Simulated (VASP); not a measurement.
# TiSeS (P3m1) in VASP: notebook

Runs on TiSeS. Level: PBEsol+U. Tasks: single point.

Everything below comes from runs of VASP 6.6.1. Logs are shortened: lines on timing, memory, paths and dates and some standing lists are left out, and cuts for length are marked.

**1. The cell of the first run**

The structure is trigonal, space group P3m1 (No. 156). Conventional cell: a = 3.488 Å, b = 3.488 Å, c = 6.182 Å, α = 90.00°, β = 90.00°, γ = 120.00°. Within 3.2 Å of Ti (site symmetry 3m) lie 3 S at 2.41 Å and 3 Se at 2.57 Å. Se (site symmetry 3m) has 3 Ti at 2.57 Å and 6 Se at 3.49 Å and 3 S at 3.55 Å within 3.6 Å. S (site symmetry 3m) has 3 Ti at 2.41 Å within 3.2 Å.

**2. Single point, PBEsol+U**

Contents of INCAR:

```
SYSTEM = TiSeS
PREC     = Accurate       ! precision mode
ENCUT    = 500            ! plane-wave cutoff, eV
EDIFF    = 1E-6           ! SCF threshold, eV
ISMEAR   = 1              ! smearing method
SIGMA    = 0.0661         ! smearing width, eV
LREAL    = .FALSE.        ! projectors in reciprocal space
LASPH    = .TRUE.         ! aspherical terms in the spheres
NELM     = 200            ! most SCF steps
ALGO     = Normal         ! electronic algorithm
ISIF     = 2              ! what is computed and relaxed
LWAVE    = .FALSE.        ! write WAVECAR
LCHARG   = .FALSE.        ! write CHGCAR
LMAXMIX  = 4              ! l up to which the mixer works
LDAU     = .TRUE.         ! DFT+U
LDAUTYPE = 2            
LDAUL    = 2 -1 -1        ! shell
LDAUU    = 5 0 0          ! U, eV
LDAUJ    = 0 0 0        
LDAUPRINT= 1            
GGA      = PS             ! functional
NBANDS   = 19             ! bands
GGA_COMPAT= .FALSE.
```

Contents of KPOINTS:

```
Automatic mesh
0
G
  6 6 4
  0 0 0
```

Contents of POSCAR:

```
TiSeS
1.0
    3.4882680000      0.0000000000      0.0000000000
   -1.7441340000      3.0209287032      0.0000000000
    0.0000000000      0.0000000000      6.1818940000
Ti Se S
1 1 1
Direct
    0.3333333333      0.6666666667      0.9859768000
    0.6666666667      0.3333333333      0.2432106800
    0.0000000000      0.0000000000      0.7708135100
```

Potentials or basis: VASP PAW PBE potentials, release 64 (Ti_sv, Se, S).

Launch:

```sh
$ cat potpaw_PBE.64/Ti_sv/POTCAR potpaw_PBE.64/Se/POTCAR potpaw_PBE.64/S/POTCAR > POTCAR
$ mpirun -np 1 vasp_std > vasp.out
```

OUTCAR:

```text
SYSTEM = TiSeS
   PREC = Accurate
   ENCUT = 500
   EDIFF = 1E-6
   ISMEAR = 1
   LREAL = .FALSE.
   LASPH = .TRUE.
   NELM = 200
   ISIF = 2
   GGA = PS

 ion  position               nearest neighbor table
   1  0.333  0.667  0.986-   3 2.41   3 2.41   3 2.41   2 2.57   2 2.57   2 2.57
   2  0.667  0.333  0.243-   1 2.57   1 2.57   1 2.57
   3  0.000  0.000  0.771-   1 2.41   1 2.41   1 2.41

  LATTYP: Found a hexagonal cell.
 ALAT       =     3.4882680000
 C/A-ratio  =     1.7721958290

  Lattice vectors:

 A1 = (   3.4882680000,   0.0000000000,   0.0000000000)
 A2 = (  -1.7441340000,   3.0209287032,   0.0000000000)
 A3 = (   0.0000000000,   0.0000000000,   6.1818940000)

Analysis of symmetry for initial positions (statically):
=====================================================================
 Subroutine PRICEL returns:
 Original cell was already a primitive cell.

 Routine SETGRP: Setting up the symmetry group for a
 hexagonal supercell.

 Subroutine GETGRP returns: Found  6 space group operations
 (whereof  6 operations were pure point group operations)
 out of a pool of 24 trial point group operations.

The static configuration has the point symmetry C_3v.

Analysis of symmetry for dynamics (positions and initial velocities):
=====================================================================
 Subroutine PRICEL returns:
 Original cell was already a primitive cell.

 Routine SETGRP: Setting up the symmetry group for a
 hexagonal supercell.

 Subroutine GETGRP returns: Found  6 space group operations
 (whereof  6 operations were pure point group operations)
 out of a pool of 24 trial point group operations.

The dynamic configuration has the point symmetry C_3v.

 Subroutine INISYM returns: Found  6 space group operations
 (whereof  6 operations are pure point group operations),
 and found     1 'primitive' translations

----------------------------------------------------------------------------------------

                                     Primitive cell

  volume of cell :      65.1436

  direct lattice vectors                    reciprocal lattice vectors
     3.488268000  0.000000000  0.000000000     0.286675221  0.165512016  0.000000000
    -1.744134000  3.020928703  0.000000000     0.000000000  0.331024032  0.000000000
     0.000000000  0.000000000  6.181894000     0.000000000  0.000000000  0.161762722

  length of vectors
     3.488268000  3.488268000  6.181894000     0.331024032  0.331024032  0.161762722

  position of ions in fractional coordinates (direct lattice)
     0.333333333  0.666666667  0.985976800
     0.666666667  0.333333333  0.243210680
     0.000000000  0.000000000  0.770813510

  ion indices of the primitive-cell ions
   primitive index   ion index
                 1           1
                 2           2
                 3           3

----------------------------------------------------------------------------------------

 KPOINTS: Automatic mesh

Automatic generation of k-mesh.
 Grid dimensions read from file:
 generate k-points for:    6    6    4

 Generating k-lattice:

  Cartesian coordinates                     Fractional coordinates (reciprocal lattice)
     0.047779204  0.027585336  0.000000000     0.166666667  0.000000000  0.000000000
     0.000000000  0.055170672  0.000000000     0.000000000  0.166666667  0.000000000
     0.000000000  0.000000000  0.040440680     0.000000000  0.000000000  0.250000000

  Length of vectors
     0.055170672  0.055170672  0.040440680

  Shift w.r.t. Gamma in fractional coordinates (k-lattice)
     0.000000000  0.000000000  0.000000000
[... 37 lines left out ...]
   ions per type =               1   1   1
   NGX,Y,Z   is equivalent  to a cutoff of  13.34, 13.34, 12.91 a.u.
   NGXF,Y,Z  is equivalent  to a cutoff of  26.69, 26.69, 25.82 a.u.
 SYSTEM =  TiSeS
   PREC   = accura    normal or accurate (medium, high low for compatibility)
   ISTART =      0    job   : 0-new  1-cont  2-samecut
   ICHARG =      2    charge: 1-file 2-atom 10-const
   ISPIN  =      1    spin polarized calculation?
   LNONCOLLINEAR =      F non collinear calculations
   LSORBIT =      F    spin-orbit coupling
   LASPH  =      T    aspherical Exc in radial PAW
   ENCUT  =  500.0 eV  36.75 Ry    6.06 a.u.   6.36  6.36 11.27*2*pi/ulx,y,z
   NELM   =    200;   NELMIN=  2; NELMDL= -5     # of ELM steps
   EDIFF  = 0.1E-05   stopping-criterion for ELM
   LREAL  =      F    real-space projection
   EDIFFG = 0.1E-04   stopping-criterion for IOM
   NSW    =      0    number of steps for IOM
   IBRION =     -1    ionic relax: 0-MD 1-quasi-New 2-CG
   NFREE  =      0    steps in history (QN), initial steepest desc. (CG)
   ISIF   =      2    stress and relaxation
   ISYM   =      2    0-nonsym 1-usesym 2-fastsym
   POTIM  = 0.5000    time-step for ionic-motion
   TEBEG  =    0.0;   TEEND  =   0.0 temperature during run
   PSTRESS=    0.0 pullay stress
   NELECT =      24.0000    total number of electrons
   NUPDOWN=      -1.0000    fix difference up-down
   EMIN   =  10.00;   EMAX   =-10.00  energy-range for DOS
   EFERMI =   0.00;   METHOD = LEGACY
   ISMEAR =     1;   SIGMA  =   0.07  broadening in eV -4-tet -1-fermi 0-gaus
   EFERMI_NEDOS =   21; number of points for ismear=-14 and -15
   IALGO  =     38    algorithm
   IMIX   =      4    mixing-type and parameters
     AMIX     =   0.40;   BMIX     =  1.00
     AMIX_MAG =   1.60;   BMIX_MAG =  1.00
  volume/ion in A,a.u.               =      21.71       146.54
  Fermi-wavevector in a.u.,A,eV,Ry     =   1.173603  2.217788 18.739909  1.377344
  Thomas-Fermi vector in A             =   2.310014
   LORBIT       =      0    0 simple, 1 ext, 2 COOP (PROOUT), +10 PAW based schemes
 LDA+U is selected, type is set to LDAUTYPE =  2
   angular momentum for each species LDAUL =     2   -1   -1
   U (eV)           for each species LDAUU =   5.0  0.0  0.0
   J (eV)           for each species LDAUJ =   0.0  0.0  0.0
   GGA     = PS    functional components
   LHFCALC =     F    Hartree Fock is set to
   AEXX    =    0.0000 exact exchange contribution
   IVDW    =     0    specifies the selected vdW correction
   LEPSILON=     F    determine dielectric tensor
   LRPA    =     F    only Hartree local field effects (RPA)
 non-spin polarized calculation
 Methfessel and Paxton  Order N= 1 SIGMA  =   0.07
  energy-cutoff  :      500.00
  volume of cell :       65.14
 maximum number of plane-waves:      1678
 NGX is ok and might be reduce to    28
   NGX = 13   NGY = 13   NGZ = 23

atom =   1  type =  1  l = 2

 onsite density matrix

spin component  1

  0.1470 -0.0000  0.0000 -0.0965  0.0000
 -0.0000  0.2290  0.0000  0.0000 -0.0965
  0.0000  0.0000  0.0710  0.0000 -0.0000
 -0.0965  0.0000  0.0000  0.2290  0.0000
  0.0000 -0.0965 -0.0000  0.0000  0.1470

spin component  2

  0.1470 -0.0000  0.0000 -0.0965  0.0000
 -0.0000  0.2290  0.0000  0.0000 -0.0965
  0.0000  0.0000  0.0710  0.0000 -0.0000
 -0.0965  0.0000  0.0000  0.2290  0.0000
  0.0000 -0.0965 -0.0000  0.0000  0.1470

 occupancies and eigenvectors

  o =  0.0710  v =  0.0000 -0.0000 -1.0000 -0.0000 -0.0000  0.0000  0.0000  0.0000  0.0000  0.0000      0.0000  0.0000  0.0000  0.0000  0.0000  0.0000  0.0000  0.0000  0.0000  0.0000
  o =  0.0710  v =  0.0000  0.0000  0.0000  0.0000  0.0000  0.0000 -0.0000 -1.0000 -0.0000 -0.0000      0.0000  0.0000  0.0000  0.0000  0.0000  0.0000  0.0000  0.0000  0.0000  0.0000
  o =  0.0831  v =  0.0000 -0.5519  0.0000 -0.0000 -0.8339  0.0000  0.0000  0.0000  0.0000  0.0000      0.0000  0.0000  0.0000  0.0000  0.0000  0.0000  0.0000  0.0000  0.0000  0.0000
  o =  0.0831  v =  0.0000  0.0000  0.0000  0.0000  0.0000  0.0000 -0.5519  0.0000 -0.0000 -0.8339      0.0000  0.0000  0.0000  0.0000  0.0000  0.0000  0.0000  0.0000  0.0000  0.0000
  o =  0.0831  v =  0.0000  0.0000  0.0000  0.0000  0.0000 -0.8339  0.0000  0.0000 -0.5519  0.0000      0.0000  0.0000  0.0000  0.0000  0.0000  0.0000  0.0000  0.0000  0.0000  0.0000
  o =  0.0831  v = -0.8339  0.0000  0.0000 -0.5519  0.0000  0.0000  0.0000  0.0000  0.0000  0.0000      0.0000  0.0000  0.0000  0.0000  0.0000  0.0000  0.0000  0.0000  0.0000  0.0000
  o =  0.2928  v =  0.0000  0.0000  0.0000  0.0000  0.0000  0.0000 -0.8339 -0.0000 -0.0000  0.5519      0.0000  0.0000  0.0000  0.0000  0.0000  0.0000  0.0000  0.0000  0.0000  0.0000
  o =  0.2928  v =  0.0000 -0.8339 -0.0000 -0.0000  0.5519  0.0000  0.0000  0.0000  0.0000  0.0000      0.0000  0.0000  0.0000  0.0000  0.0000  0.0000  0.0000  0.0000  0.0000  0.0000
  o =  0.2928  v =  0.5519  0.0000  0.0000 -0.8339  0.0000  0.0000  0.0000  0.0000  0.0000  0.0000      0.0000  0.0000  0.0000  0.0000  0.0000  0.0000  0.0000  0.0000  0.0000  0.0000
  o =  0.2928  v =  0.0000  0.0000  0.0000  0.0000  0.0000  0.5519  0.0000  0.0000 -0.8339  0.0000      0.0000  0.0000  0.0000  0.0000  0.0000  0.0000  0.0000  0.0000  0.0000  0.0000

 number of electron      23.9999998 magnetization

 Free energy of the ion-electron system (eV)
  ---------------------------------------------------
  ext. energy  EPLUGINS =         0.00000000
  ---------------------------------------------------
  free energy    TOTEN  =       -16.85866183 eV

  energy without entropy =      -16.85891973  energy(sigma->0) =      -16.85874780

 E-fermi :   4.8953     XC(G=0):  -9.8294

 val. band max:        4.8621313838   @ k =   0.0000   0.0000   0.0000
 cond. band min:       4.9408134821   @ k =   0.5000   0.0000   0.5000
 fundamental gap:      0.0786820983
 Fermi energy:         4.8952907199

 k-point     1 :       0.0000    0.0000    0.0000
  band No.  band energies     occupation
      1     -54.2762      2.00000
      2     -30.5441      2.00000
      3     -30.5238      2.00000
      4     -30.5238      2.00000
      5      -9.2869      2.00000
      6      -7.8788      2.00000
[... 505 lines left out ...]
      6      -7.4063      2.00000
[... 11 lines left out ...]
     18      11.5189      0.00000
     19      11.8760      0.00000

------------------------ aborting loop because EDIFF is reached ----------------------------------------

  FORCE on cell =-STRESS in cart. coord.  units (eV):
  Direction    XX          YY          ZZ          XY          YZ          ZX
  --------------------------------------------------------------------------------------
  -------------------------------------------------------------------------------------
  Total        0.8574102      0.8574102      0.5481406     -0.0000000      0.0000000      0.0000000
  in kB       21.0876090     21.0876090     13.4812672     -0.0000000      0.0000000      0.0000000
  external PRESSURE =      18.5521617 kB  Pullay stress =       0.0000000 kB

 VOLUME and BASIS-vectors are now :
 -----------------------------------------------------------------------------
  energy-cutoff  :      500.00
  volume of cell :       65.14
      direct lattice vectors                 reciprocal lattice vectors
     3.488268000  0.000000000  0.000000000     0.286675221  0.165512016  0.000000000
    -1.744134000  3.020928703  0.000000000     0.000000000  0.331024032  0.000000000
     0.000000000  0.000000000  6.181894000     0.000000000  0.000000000  0.161762722

 POSITION                                       TOTAL-FORCE (eV/Angst)
 -----------------------------------------------------------------------------------
     -0.00000      2.01395      6.09520        -0.000000      0.000000      0.255881
      1.74413      1.00698      1.50350         0.000000     -0.000000      0.141336
      0.00000      0.00000      4.76509         0.000000     -0.000000     -0.397217
 -----------------------------------------------------------------------------------
    total drift:                                0.000000     -0.000000      0.000004

  FREE ENERGIE OF THE ION-ELECTRON SYSTEM (eV)
  ---------------------------------------------------
  free  energy   TOTEN  =       -16.8586618262 eV

  energy  without entropy=      -16.8589197338  energy(sigma->0) =      -16.85874780
```

Wall time 70 s (1 thread of Intel Xeon 8259CL, shared host); peak memory 0.19 GiB.

Results:

| Quantity | Value |
| --- | --- |
| Free energy | -16.8587 eV |
| Pressure | 1.9 GPa |
| Largest force | 0.397 eV/Å |
| Band gap on the k mesh | 0.08 eV (least direct gap 0.60 eV) |

Forces in eV/Å, atoms in the order of the input:
```
Ti   0.000  0.000  0.256
Se   0.000  0.000  0.141
S    0.000  0.000 -0.397
```

Stress tensor (GPa, compression positive):
```
2.11 0.00 0.00
0.00 2.11 0.00
0.00 0.00 1.35
```

Eigenvalues of the final occupation matrices:
```
    site  spin  trace               eigenvalues
site 1 d     1   0.82  0.07 0.08 0.08 0.29 0.29
site 1 d     2   0.82  0.07 0.08 0.08 0.29 0.29
```

Caveat: the PAW data sets were made with another functional, which shifts forces and pressure a little; this functional lacks dispersion, which binds the layers, so the pressure and a relaxed spacing across them are unreliable. A k mesh can miss the band edges.

**3. Single point, PBEsol+U**

Contents of INCAR:

```
  PREC = Accurate
  ENCUT = 500
  EDIFF = 1E-6
  ISMEAR = 1
  SIGMA = 0.1
  LREAL = False
  LASPH = True
  NELM = 200
  ALGO = Normal
  ISIF = 2
  LWAVE = False
  LCHARG = False
  LMAXMIX = 4
  LDAU = True
  LDAUTYPE = 2
  LDAUL = 2 -1 -1
  LDAUU = 7 0 0
  LDAUJ = 0 0 0
  LDAUPRINT = 1
  GGA = PS
  NBANDS = 19
  GGA_COMPAT = False
```

Contents of KPOINTS:

```
regular mesh
0
Gamma
  6 6 4
```

POSCAR is that of step 2.

Potentials or basis: VASP PAW PBE potentials, release 64 (Ti_sv, Se, S).

Launch:

```sh
$ cat potpaw_PBE.64/Ti_sv/POTCAR potpaw_PBE.64/Se/POTCAR potpaw_PBE.64/S/POTCAR > POTCAR
$ mpirun -np 1 vasp_std > vasp.out
```

Wall time 70 s (1 thread of Intel Xeon 8259CL, shared host); peak memory 0.2 GiB.

The run converged. Its results:

```
Free energy            : -15.6251 eV
Pressure               : 3.6 GPa
Largest force          : 0.616 eV/Å
Band gap on the k mesh : 0.35 eV (least direct gap 0.92 eV)
```

Forces in eV/Å, atoms in the order of the input:
```
Ti   0.000  0.000  0.390
Se   0.000  0.000  0.226
S    0.000  0.000 -0.616
```

Stress tensor (GPa, compression positive):
```
4.05 0.00 0.00
0.00 4.05 0.00
0.00 0.00 2.58
```

Levels at points of the mesh, in eV from the valence-band top:
```csv
k point,band 9,band 10,band 11,band 12,band 13,band 14,band 15,band 16
"(0.00, 0.00, 0.00)",-3.10,-0.74,0.00,0.00,0.92,0.92,1.48,3.22
"(0.50, 0.00, 0.00)",-3.13,-3.08,-2.72,-1.68,0.48,1.98,2.39,3.07
"(0.00, 0.00, 0.50)",-3.08,-2.59,-0.09,-0.09,0.92,0.92,1.87,3.36
"(0.50, 0.00, 0.50)",-3.14,-3.02,-1.90,-1.54,0.35,1.94,2.39,3.14
```

Eigenvalues of the final occupation matrices:
| site | spin | trace | eigenvalues |
| --- | --- | --- | --- |
| site 1 d | 1 | 0.79 | 0.06 0.07 0.07 0.29 0.29 |
| site 1 d | 2 | 0.79 | 0.06 0.07 0.07 0.29 0.29 |

Caveat: the PAW data sets were made with another functional, which shifts forces and pressure a little; this functional lacks dispersion, which binds the layers, so the pressure and a relaxed spacing across them are unreliable.
